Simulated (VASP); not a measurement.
# Si (I4/mmm) in VASP: a series of runs, part 2 of 2

VASP 6.6.1. The steps go on from the part before.

## (4) Relaxation of cell and atoms, PBE+D3(BJ)

This run uses another cell than the first one, of 13.98 Å³/atom, 1.017 times its volume.

INCAR reads:

```
SYSTEM = Si
PREC     = Accurate       ! precision mode
ENCUT    = 600            ! plane-wave cutoff, eV
EDIFF    = 1E-7           ! SCF threshold, eV
ISMEAR   = 0              ! smearing method
SIGMA    = 0.1            ! smearing width, eV
LREAL    = .False.        ! projectors in reciprocal space
LASPH    = .True.         ! aspherical terms in the spheres
NELM     = 100            ! most SCF steps
ALGO     = Normal         ! electronic algorithm
ISIF     = 3              ! what is computed and relaxed
LWAVE    = .False.        ! write WAVECAR
LCHARG   = .False.        ! write CHGCAR
GGA      = PE             ! functional
IVDW     = 12             ! dispersion correction
IBRION   = 2              ! ionic algorithm
NSW      = 100            ! ionic steps
EDIFFG   = -0.005         ! ionic threshold
```

KPOINTS reads:

```
regular mesh
0
Gamma
  20 20 20
  0 0 0
```

POSCAR reads:

```
Si
1.0
   -1.6269149300      1.6269149300      1.3203298500
    1.6269149300     -1.6269149300      1.3203298500
    1.6269149300      1.6269149300     -1.3203298500
Si
1
Direct
    0.0000000000      0.0000000000      0.0000000000
```

Potentials or basis: VASP PAW PBE potentials, release 64 (Si).

The run is started by

```console
cat potpaw_PBE.64/Si/POTCAR > POTCAR
mpirun -np 1 vasp_std > vasp.out
```

OUTCAR:

```text
SYSTEM = Si
   PREC = Accurate
   ENCUT = 600
   EDIFF = 1E-7
   ISMEAR = 0
   LREAL = .False.
   LASPH = .True.
   NELM = 100
   ISIF = 3
   GGA = PE
   IVDW = 12
   IBRION = 2
   NSW = 100
   EDIFFG = -0.005
 IVDW          = 12

 ion  position               nearest neighbor table
   1  0.000  0.000  0.000-

  LATTYP: Found a body centered tetragonal cell.
 ALAT       =     3.2538298600
 C/A-ratio  =     0.8115543263

  Lattice vectors:

 A1 = (  -1.6269149300,   1.6269149300,   1.3203298500)
 A2 = (   1.6269149300,  -1.6269149300,   1.3203298500)
 A3 = (   1.6269149300,   1.6269149300,  -1.3203298500)

Analysis of symmetry for initial positions (statically):
=====================================================================
 Subroutine PRICEL returns:
 Original cell was already a primitive cell.

 Routine SETGRP: Setting up the symmetry group for a
 body centered tetragonal supercell.

 Subroutine GETGRP returns: Found 16 space group operations
 (whereof 16 operations were pure point group operations)
 out of a pool of 16 trial point group operations.

The static configuration has the point symmetry D_4h.

Analysis of symmetry for dynamics (positions and initial velocities):
=====================================================================
[... 146 lines left out ...]
   NGX = 11   NGY = 11   NGZ = 11

--------------------------------------- Ionic step        1  -------------------------------------------

 number of electron       4.0000000 magnetization

 Free energy of the ion-electron system (eV)
  ---------------------------------------------------
  ext. energy  EPLUGINS =         0.00000000
  ---------------------------------------------------
  free energy    TOTEN  =        -4.93363192 eV

  energy without entropy =       -4.93142238  energy(sigma->0) =       -4.93252715

------------------------ aborting loop because EDIFF is reached ----------------------------------------

 Edisp (eV)   -0.44436

 E8    (eV) :    -0.1817
[... 186 lines left out ...]
--------------------------------------- Ionic step        6  -------------------------------------------

 number of electron       4.0000000 magnetization

 Free energy of the ion-electron system (eV)
  ---------------------------------------------------
  ext. energy  EPLUGINS =         0.00000000
  ---------------------------------------------------
  free energy    TOTEN  =        -4.92698150 eV

  energy without entropy =       -4.92471498  energy(sigma->0) =       -4.92584824

 E-fermi :  10.8007     XC(G=0): -11.3941

 val. band max:       10.7910525375   @ k =   0.2000   0.2000   0.2000
 cond. band min:      10.8097190903   @ k =   0.3500   0.1500   0.1500
 fundamental gap:      0.0186665528
 Fermi energy:        10.8007262067

 k-point     1 :       0.0000    0.0000    0.0000
  band No.  band energies     occupation
      1      -4.0958      2.00000
      2      20.3778      0.00000
      3      21.1166      0.00000
      4      21.1166      0.00000
      5      23.8473      0.00000
      6      25.1002      0.00000
[... 199 lines left out ...]
 k-point    24 :      -0.3500    0.0500    0.0000
  band No.  band energies     occupation
      1      -0.4889      2.00000
      2      11.5598      0.00000
      3      14.8546      0.00000
      4      17.7172      0.00000
      5      19.4429      0.00000
      6      22.6429      0.00000

 [... further k-points ...]

------------------------ aborting loop because EDIFF is reached ----------------------------------------

 Edisp (eV)   -0.45245

 E8    (eV) :    -0.1851
[... 24 lines left out ...]
  FREE ENERGIE OF THE ION-ELECTRON SYSTEM (eV)
  ---------------------------------------------------
  free  energy   TOTEN  =        -5.3794296954 eV

  energy  without entropy=       -5.3771631689  energy(sigma->0) =       -5.37829643

 reached required accuracy - stopping structural energy minimisation
```

OSZICAR:

```text
N       E                     dE             d eps       ncg     rms          rms(c)
DAV:   1    -0.746851234800E+00   -0.74685E+00   -0.20157E+03  8214   0.585E+02
DAV:   2    -0.491486541656E+01   -0.41680E+01   -0.39067E+01 10668   0.467E+01
DAV:   3    -0.495199986225E+01   -0.37134E-01   -0.36527E-01  9690   0.477E+00
[... 32 lines left out ...]
   5 F= -.53794215E+01 E0= -.53782994E+01  d E =-.843615E-05
       N       E                     dE             d eps       ncg     rms          rms(c)
DAV:   1    -0.492698762061E+01   -0.58624E-04   -0.57171E-04  9882   0.141E-01    0.141E-02
DAV:   2    -0.492698366147E+01    0.39591E-05   -0.90611E-06  9828   0.249E-02    0.792E-03
DAV:   3    -0.492698150386E+01    0.21576E-05   -0.46195E-06 10164   0.118E-02    0.700E-04
DAV:   4    -0.492698150450E+01   -0.64196E-09   -0.15040E-07  6924   0.345E-03
   6 F= -.53794297E+01 E0= -.53782964E+01  d E =-.166544E-04
```

Run time: 1.7 min. Hardware: 1 thread of Intel Xeon Platinum 8259CL at 2.50GHz (Skylake/Cascade Lake), shared host; peak memory 0.19 GiB.

Results:

- Free energy: -5.3794 eV
- Relaxed volume: 13.74 Å³/atom
- Relaxed cell: a = 2.638 Å, b = 2.638 Å, c = 2.638 Å, α = 104.26°, β = 104.26°, γ = 120.49°
- Space group after relaxing (to 0.05 Å): I4/mmm (No. 139)
- Energy gained by relaxing: 1.4 meV/atom
- Ionic steps: 6
- Pressure after relaxing: 0.0 GPa
- Band gap on the k mesh: none (metal or under the smearing width)
- Dispersion energy per atom: -0.452 eV

Step by step:
```tsv
step	energy change (eV)	largest force (eV/Å)	pressure (GPa)	volume (Å³)
1	0.0000	0.0000	-1.78	13.98
2	-0.0013	0.0000	0.50	13.67
3	-0.0014	0.0000	0.02	13.73
4	-0.0014	0.0000	-0.02	13.74
5	-0.0014	0.0000	-0.02	13.74
6	-0.0014	0.0000	-0.03	13.74
```

Final structure:
```
Si
1.0
    -1.61963    1.61963    1.30928
     1.61963   -1.61963    1.30928
     1.61963    1.61963   -1.30928
Si
1
Cartesian
  0.0000 0.0000 0.0000
```

Caveat: pairwise dispersion overbinds metals, which lowers pressure and volume.

## (5) Summary

| task | cell | k mesh | cutoff (eV) | smearing | gap on the mesh (eV) | pressure (GPa) |
| --- | --- | --- | --- | --- | --- | --- |
| single point | I4/mmm, 13.74 Å³/atom | 32 × 32 × 32 | 520 | gaussian 0.15 eV | none | -0.1 |
| single point | I4/mmm, 13.74 Å³/atom | 20 × 20 × 20 | 520 | gaussian 0.1 eV | none | 0.0 |
| relaxation of cell and atoms | relaxed | 20 × 20 × 20 | 600 | gaussian 0.1 eV | none | 0.0 |

Alike in all rows: level PBE+D3(BJ); potentials or basis VASP PAW PBE potentials, release 64 (Si); no spin polarisation.

Caveats: pairwise dispersion overbinds metals, which lowers pressure and volume.

Total energies depend on the potentials used, so only differences within one code and one set of settings carry meaning.
